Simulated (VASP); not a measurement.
# Sb15Au8 (a cell with a defect) in VASP: further runs

The runs below take Sb15Au8 (a cell with a defect) through single point, with PBE.

Program: VASP 6.6.1. These are calculated values, not measurements. Logs are shortened: lines on timing, memory, paths and dates and some standing lists are left out, and cuts for length are marked.

**1. The structure**

The cell holds a defect, 23 atoms: a = 9.328 Å, b = 9.328 Å, c = 9.328 Å, α = 60.00°, β = 60.00°, γ = 60.00°.

**2. Single point, PBE**

Contents of INCAR:

```
SYSTEM = Sb15Au8
  PREC = Accurate
  ENCUT = 520
  EDIFF = 1E-6
  ISMEAR = 1
  SIGMA = 0.15
  LREAL = Auto
  LASPH = .TRUE.
  NELM = 100
  ALGO = Fast
  ISIF = 2
  LWAVE = .FALSE.
  LCHARG = .TRUE.
  GGA = PE
  LELF = .TRUE.
  LVHAR = .TRUE.
  NBANDS = 98
```

Contents of KPOINTS:

```
regular mesh
0
G
  2 2 2
  0 0 0
```

Contents of POSCAR:

```
Sb15Au8
1.0
    0.0000000000      6.5955720000      6.5955720000
    6.5955720000      0.0000000000      6.5955720000
    6.5955720000      6.5955720000      0.0000000000
Au Sb
8 15
Direct
   -0.0018277414     -0.0020598668      0.0057245983
   -0.0017786175     -0.0018441160      0.4989629406
   -0.0240996535      0.5080047644      0.0084817511
   -0.0022005673      0.5050841686      0.4987720549
    0.5070889985     -0.0226621740      0.0085025226
    0.5044482116     -0.0019113581      0.4990799130
    0.5068686992      0.5075750822      0.0081239353
    0.5069682357      0.5077104003      0.4780699081
    0.1308208750      0.1310978790      0.1193844143
    0.3825295213      0.3829200864      0.3676704613
    0.1244597891      0.1251626849      0.6257639974
    0.3738602960      0.3754146721      0.8753238536
    0.1304839065      0.6187862099      0.1196049410
    0.3827024404      0.8670701343      0.3676267199
    0.1304663189      0.6189711825      0.6316469595
    0.3825843308      0.8670466337      0.8837505678
    0.6185805416      0.1313087781      0.1195936456
    0.8663946812      0.3827949267      0.3676885796
    0.6181993768      0.1309900794      0.6317845518
    0.8665105923      0.3828474619      0.8838478300
    0.8745844182      0.8752360675      0.3755527951
    0.6188379113      0.6188699024      0.6316974479
    0.8663335038      0.8673381171      0.8835806811
```

Potentials or basis: VASP PAW PBE potentials, release 64 (Au, Sb).

Started as:

```sh
cat potpaw_PBE.64/Au/POTCAR potpaw_PBE.64/Sb/POTCAR > POTCAR
mpirun -np 1 vasp_std > vasp.out
```

OUTCAR:

```text
SYSTEM = Sb15Au8
   PREC = Accurate
   ENCUT = 520
   EDIFF = 1E-6
   ISMEAR = 1
   LREAL = Auto
   LASPH = .TRUE.
   NELM = 100
   ISIF = 2
   GGA = PE

 ion  position               nearest neighbor table
   1  0.998  0.998  0.006-  21 2.82  13 2.89   9 2.89  17 2.89  11 2.89  16 2.93  23 2.93  20 2.93

   2  0.998  0.998  0.499-  21 2.82  15 2.89   9 2.89  11 2.89  19 2.90  14 2.93  23 2.93  18 2.93

   3  0.976  0.508  0.008-  20 2.74  18 2.74  23 2.74  13 2.88  15 2.88   9 2.88  12 3.03
   4  0.998  0.505  0.499-  21 2.82  22 2.89  13 2.89  15 2.89  11 2.89  10 2.93  18 2.93  20 2.93
[... 22 lines left out ...]
  17  0.619  0.131  0.120-   7 2.87   5 2.88   6 2.89   1 2.89  12 3.23  20 3.30  10 3.30  23 3.30
                            14 3.30  21 3.38
  18  0.866  0.383  0.368-   3 2.74   8 2.74   2 2.93   4 2.93  19 3.30   9 3.30  13 3.30  22 3.30
                            11 3.40
  19  0.618  0.131  0.632-   5 2.88   8 2.88   6 2.89   2 2.90  12 3.22  16 3.30  10 3.30  23 3.30
                            18 3.30  21 3.38
  20  0.867  0.383  0.884-   3 2.74   7 2.74   1 2.93   4 2.93  17 3.30  22 3.30   9 3.30  15 3.30
                            11 3.40
  21  0.875  0.875  0.376-   1 2.82   2 2.82   6 2.82   4 2.82  17 3.38  15 3.38  19 3.38   9 3.38
                            22 3.38  13 3.38
  22  0.619  0.619  0.632-   7 2.88   8 2.88   4 2.89   6 2.89  12 3.22  20 3.30  18 3.30  14 3.30
                            16 3.30  21 3.38
  23  0.866  0.867  0.884-   5 2.74   3 2.74   1 2.93   2 2.93  19 3.30  17 3.30  13 3.30  15 3.30
                            11 3.40

  LATTYP: Found a face centered cubic cell.
 ALAT       =    13.1911440000

  Lattice vectors:

 A1 = (   0.0000000000,   6.5955720000,   6.5955720000)
 A2 = (   6.5955720000,   0.0000000000,   6.5955720000)
 A3 = (   6.5955720000,   6.5955720000,   0.0000000000)

Analysis of symmetry for initial positions (statically):
=====================================================================
 Subroutine PRICEL returns:
 Original cell was already a primitive cell.

 Routine SETGRP: Setting up the symmetry group for a
 face centered cubic supercell.

 Subroutine GETGRP returns: Found  1 space group operations
 (whereof  1 operations were pure point group operations)
 out of a pool of 48 trial point group operations.

The static configuration has the point symmetry C_1 .

Analysis of symmetry for dynamics (positions and initial velocities):
=====================================================================
 Subroutine PRICEL returns:
 Original cell was already a primitive cell.

 Routine SETGRP: Setting up the symmetry group for a
 face centered cubic supercell.

 Subroutine GETGRP returns: Found  1 space group operations
 (whereof  1 operations were pure point group operations)
 out of a pool of 48 trial point group operations.

The dynamic configuration has the point symmetry C_1 .

 Subroutine INISYM returns: Found  1 space group operations
 (whereof  1 operations are pure point group operations),
 and found     1 'primitive' translations

----------------------------------------------------------------------------------------

                                     Primitive cell

  volume of cell :     573.8355

  direct lattice vectors                    reciprocal lattice vectors
     0.000000000  6.595572000  6.595572000    -0.075808436  0.075808436  0.075808436
     6.595572000  0.000000000  6.595572000     0.075808436 -0.075808436  0.075808436
     6.595572000  6.595572000  0.000000000     0.075808436  0.075808436 -0.075808436

  length of vectors
     9.327547374  9.327547374  9.327547374     0.131304063  0.131304063  0.131304063

  position of ions in fractional coordinates (direct lattice)
     0.998172259  0.997940133  0.005724598
     0.998221382  0.998155884  0.498962941
     0.975900346  0.508004764  0.008481751
     0.997799433  0.505084169  0.498772055
     0.507088999  0.977337826  0.008502523
     0.504448212  0.998088642  0.499079913
[... 15 lines left out ...]
     0.618837911  0.618869902  0.631697448
     0.866333504  0.867338117  0.883580681

  ion indices of the primitive-cell ions
   primitive index   ion index
                 1           1
                 2           2
                 3           3
                 4           4
                 5           5
                 6           6
[... 15 lines left out ...]
                22          22
                23          23

----------------------------------------------------------------------------------------

 KPOINTS: regular mesh

Automatic generation of k-mesh.
 Grid dimensions read from file:
 generate k-points for:    2    2    2

 Generating k-lattice:

  Cartesian coordinates                     Fractional coordinates (reciprocal lattice)
    -0.037904218  0.037904218  0.037904218     0.500000000  0.000000000  0.000000000
     0.037904218 -0.037904218  0.037904218     0.000000000  0.500000000  0.000000000
     0.037904218  0.037904218 -0.037904218     0.000000000  0.000000000  0.500000000

  Length of vectors
     0.065652032  0.065652032  0.065652032

  Shift w.r.t. Gamma in fractional coordinates (k-lattice)
     0.000000000  0.000000000  0.000000000

 Subroutine IBZKPT returns following result:
 ===========================================

 Found      8 irreducible k-points:

 Following reciprocal coordinates:
            Coordinates               Weight
  0.000000  0.000000  0.000000      1.000000
  0.500000  0.000000  0.000000      1.000000
  0.000000  0.500000  0.000000      1.000000
  0.000000  0.000000  0.500000      1.000000
  0.500000  0.500000  0.500000      1.000000
  0.500000  0.500000  0.000000      1.000000
  0.000000  0.500000  0.500000      1.000000
  0.500000  0.000000  0.500000      1.000000
   k-points           NKPTS =      8   k-points in BZ     NKDIM =      8   number of bands    NBANDS=     98
   number of dos      NEDOS =    301   number of ions     NIONS =     23
   total plane-waves  NPLWV = 343000
   dimension x,y,z NGX =    70 NGY =   70 NGZ =   70
   dimension x,y,z NGXF=   140 NGYF=  140 NGZF=  140
   ions per type =               8  15
   NGX,Y,Z   is equivalent  to a cutoff of  12.48, 12.48, 12.48 a.u.
   NGXF,Y,Z  is equivalent  to a cutoff of  24.95, 24.95, 24.95 a.u.
 SYSTEM =  Sb15Au8
   PREC   = accura    normal or accurate (medium, high low for compatibility)
   ISTART =      0    job   : 0-new  1-cont  2-samecut
   ICHARG =      2    charge: 1-file 2-atom 10-const
   ISPIN  =      1    spin polarized calculation?
   LNONCOLLINEAR =      F non collinear calculations
   LSORBIT =      F    spin-orbit coupling
   LASPH  =      T    aspherical Exc in radial PAW
   ENCUT  =  520.0 eV  38.22 Ry    6.18 a.u.  17.34 17.34 17.34*2*pi/ulx,y,z
   NELM   =    100;   NELMIN=  2; NELMDL= -5     # of ELM steps
   EDIFF  = 0.1E-05   stopping-criterion for ELM
   LREAL  =      T    real-space projection
   EDIFFG = 0.1E-04   stopping-criterion for IOM
   NSW    =      0    number of steps for IOM
   IBRION =     -1    ionic relax: 0-MD 1-quasi-New 2-CG
   NFREE  =      0    steps in history (QN), initial steepest desc. (CG)
   ISIF   =      2    stress and relaxation
   ISYM   =      2    0-nonsym 1-usesym 2-fastsym
   POTIM  = 0.5000    time-step for ionic-motion
   TEBEG  =    0.0;   TEEND  =   0.0 temperature during run
   PSTRESS=    0.0 pullay stress
   NELECT =     163.0000    total number of electrons
   NUPDOWN=      -1.0000    fix difference up-down
   EMIN   =  10.00;   EMAX   =-10.00  energy-range for DOS
   EFERMI =   0.00;   METHOD = LEGACY
   ISMEAR =     1;   SIGMA  =   0.15  broadening in eV -4-tet -1-fermi 0-gaus
   EFERMI_NEDOS =   21; number of points for ismear=-14 and -15
   IALGO  =     68    algorithm
   IMIX   =      4    mixing-type and parameters
     AMIX     =   0.40;   BMIX     =  1.00
     AMIX_MAG =   1.60;   BMIX_MAG =  1.00
  volume/ion in A,a.u.               =      24.95       168.37
  Fermi-wavevector in a.u.,A,eV,Ry     =   1.076155  2.033638 15.757043  1.158110
  Thomas-Fermi vector in A             =   2.212032
   LORBIT       =      0    0 simple, 1 ext, 2 COOP (PROOUT), +10 PAW based schemes
   GGA     = PE    functional components
   LHFCALC =     F    Hartree Fock is set to
   AEXX    =    0.0000 exact exchange contribution
   IVDW    =     0    specifies the selected vdW correction
   LEPSILON=     F    determine dielectric tensor
   LRPA    =     F    only Hartree local field effects (RPA)
 non-spin polarized calculation
 RMM-DIIS sequential band-by-band and
 Methfessel and Paxton  Order N= 1 SIGMA  =   0.15
  energy-cutoff  :      520.00
  volume of cell :      573.84
 maximum number of plane-waves:     15473
 NGX is ok and might be reduce to    70
   NGX = 35   NGY = 35   NGZ = 35

 number of electron     163.0000010 magnetization

 Free energy of the ion-electron system (eV)
  ---------------------------------------------------
  ext. energy  EPLUGINS =         0.00000000
  ---------------------------------------------------
  free energy    TOTEN  =       -85.72241769 eV

  energy without entropy =      -85.69436327  energy(sigma->0) =      -85.71306622

 E-fermi :   8.3936     XC(G=0): -10.3473

 val. band max:        8.3442608222   @ k =   0.0000   0.5000   0.5000
 cond. band min:       8.4179085066   @ k =   0.5000   0.5000   0.5000
 fundamental gap:      0.0736476845
 Fermi energy:         8.3936296166

 k-point     1 :       0.0000    0.0000    0.0000
  band No.  band energies     occupation
      1      -4.4451      2.00000
      2      -2.6062      2.00000
      3      -2.6053      2.00000
      4      -2.6048      2.00000
      5      -2.3684      2.00000
      6      -2.2144      2.00000
[... 757 lines left out ...]
     92       9.7976     -0.00000
     93      10.2996     -0.00000
 [bands above 93 left out]

------------------------ aborting loop because EDIFF is reached ----------------------------------------

  FORCE on cell =-STRESS in cart. coord.  units (eV):
  Direction    XX          YY          ZZ          XY          YZ          ZX
  --------------------------------------------------------------------------------------
  -------------------------------------------------------------------------------------
  Total       29.0449631     29.0357747     29.0436626      0.0017514     -0.0140425     -0.0245445
  in kB       81.0949890     81.0693344     81.0913578      0.0048900     -0.0392074     -0.0685294
  external PRESSURE =      81.0852271 kB  Pullay stress =       0.0000000 kB

 VOLUME and BASIS-vectors are now :
 -----------------------------------------------------------------------------
  energy-cutoff  :      520.00
  volume of cell :      573.84
      direct lattice vectors                 reciprocal lattice vectors
     0.000000000  6.595572000  6.595572000    -0.075808436  0.075808436  0.075808436
     6.595572000  0.000000000  6.595572000     0.075808436 -0.075808436  0.075808436
     6.595572000  6.595572000  0.000000000     0.075808436  0.075808436 -0.075808436

 POSITION                                       TOTAL-FORCE (eV/Angst)
 -----------------------------------------------------------------------------------
      6.61974      6.62127     13.16550         0.008894     -0.002405     -0.003578
      9.87436      9.87479     13.16725         0.001766     -0.012295     -0.006453
      3.40652      6.49256      9.78720        -0.001255     -0.000671      0.002849
      6.62101      9.87074      9.91238         0.006338     -0.001838      0.005373
      6.50218      3.40062      9.79064        -0.009223     -0.004003      0.001497
      9.87468      6.61884      9.91009        -0.004209      0.006022      0.010434
[... 15 lines left out ...]
      8.24821      8.24800      8.16339         0.002552     -0.005113     -0.019009
     11.54831     11.54169     11.43456        -0.006882      0.006668     -0.004927
 -----------------------------------------------------------------------------------
    total drift:                                0.007119     -0.000297     -0.004114

  FREE ENERGIE OF THE ION-ELECTRON SYSTEM (eV)
  ---------------------------------------------------
  free  energy   TOTEN  =       -85.7224176880 eV

  energy  without entropy=      -85.6943632693  energy(sigma->0) =      -85.71306622
```

Run time: 13 min. Hardware: 1 thread of Intel Xeon Platinum 8559C (Emerald Rapids), shared host; peak memory 0.82 GiB.

What came out:

| Item | Value |
| --- | --- |
| Free energy | -85.7224 eV |
| Pressure | 8.1 GPa |
| Largest force | 0.020 eV/Å |
| Band gap on the k mesh | none (metal or under the smearing width) |

Forces in eV/Å, atoms in the order of the input:
```
Au   0.009 -0.002 -0.004
Au   0.002 -0.012 -0.006
Au  -0.001 -0.001  0.003
Au   0.006 -0.002  0.005
Au  -0.009 -0.004  0.001
Au  -0.004  0.006  0.010
Au   0.004  0.005  0.007
Au  -0.009 -0.005  0.003
Sb   0.009 -0.006  0.008
Sb   0.005 -0.002  0.012
Sb  -0.002  0.000 -0.001
Sb   0.002  0.014 -0.003
Sb  -0.011 -0.005  0.000
Sb  -0.005  0.002 -0.008
Sb   0.004  0.011 -0.004
Sb  -0.005  0.011 -0.003
Sb  -0.004 -0.013 -0.002
Sb   0.001 -0.002 -0.001
Sb   0.010  0.006  0.009
Sb   0.003 -0.007  0.001
Sb   0.001  0.004 -0.005
Sb   0.003 -0.005 -0.019
Sb  -0.007  0.007 -0.005
```

Levels at points of the mesh, in eV from the Fermi level:
| k point | band 76 | band 77 | band 78 | band 79 | band 80 | band 81 | band 82 | band 83 | band 84 | band 85 |
| --- | --- | --- | --- | --- | --- | --- | --- | --- | --- | --- |
| (0.00, 0.00, 0.00) | -1.69 | -1.59 | -1.00 | -0.99 | -0.99 | 0.12 | 0.12 | 0.12 | 0.45 | 0.45 |
| (0.50, 0.00, 0.00) | -1.20 | -1.20 | -0.74 | -0.74 | -0.43 | 0.03 | 0.72 | 0.72 | 0.73 | 0.98 |
| (0.00, 0.50, 0.00) | -1.20 | -1.20 | -0.74 | -0.74 | -0.43 | 0.03 | 0.71 | 0.72 | 0.73 | 0.98 |
| (0.00, 0.00, 0.50) | -1.20 | -1.20 | -0.74 | -0.74 | -0.43 | 0.03 | 0.72 | 0.72 | 0.73 | 0.98 |
| (0.50, 0.50, 0.50) | -1.20 | -1.20 | -0.74 | -0.74 | -0.43 | 0.02 | 0.72 | 0.72 | 0.73 | 0.98 |
| (0.50, 0.50, 0.00) | -1.07 | -1.07 | -0.90 | -0.56 | -0.49 | -0.31 | -0.29 | -0.05 | -0.05 | 0.17 |
| (0.00, 0.50, 0.50) | -1.07 | -1.07 | -0.90 | -0.56 | -0.49 | -0.31 | -0.29 | -0.05 | -0.05 | 0.17 |
| (0.50, 0.00, 0.50) | -1.07 | -1.07 | -0.90 | -0.56 | -0.49 | -0.31 | -0.29 | -0.05 | -0.05 | 0.17 |

Caveat: the k mesh is coarse (spacing up to 0.41 Å⁻¹), so the values aren't converged. The run has no spin-orbit coupling, so splittings on Au, Sb are missing.

[end of part 1 of 2]
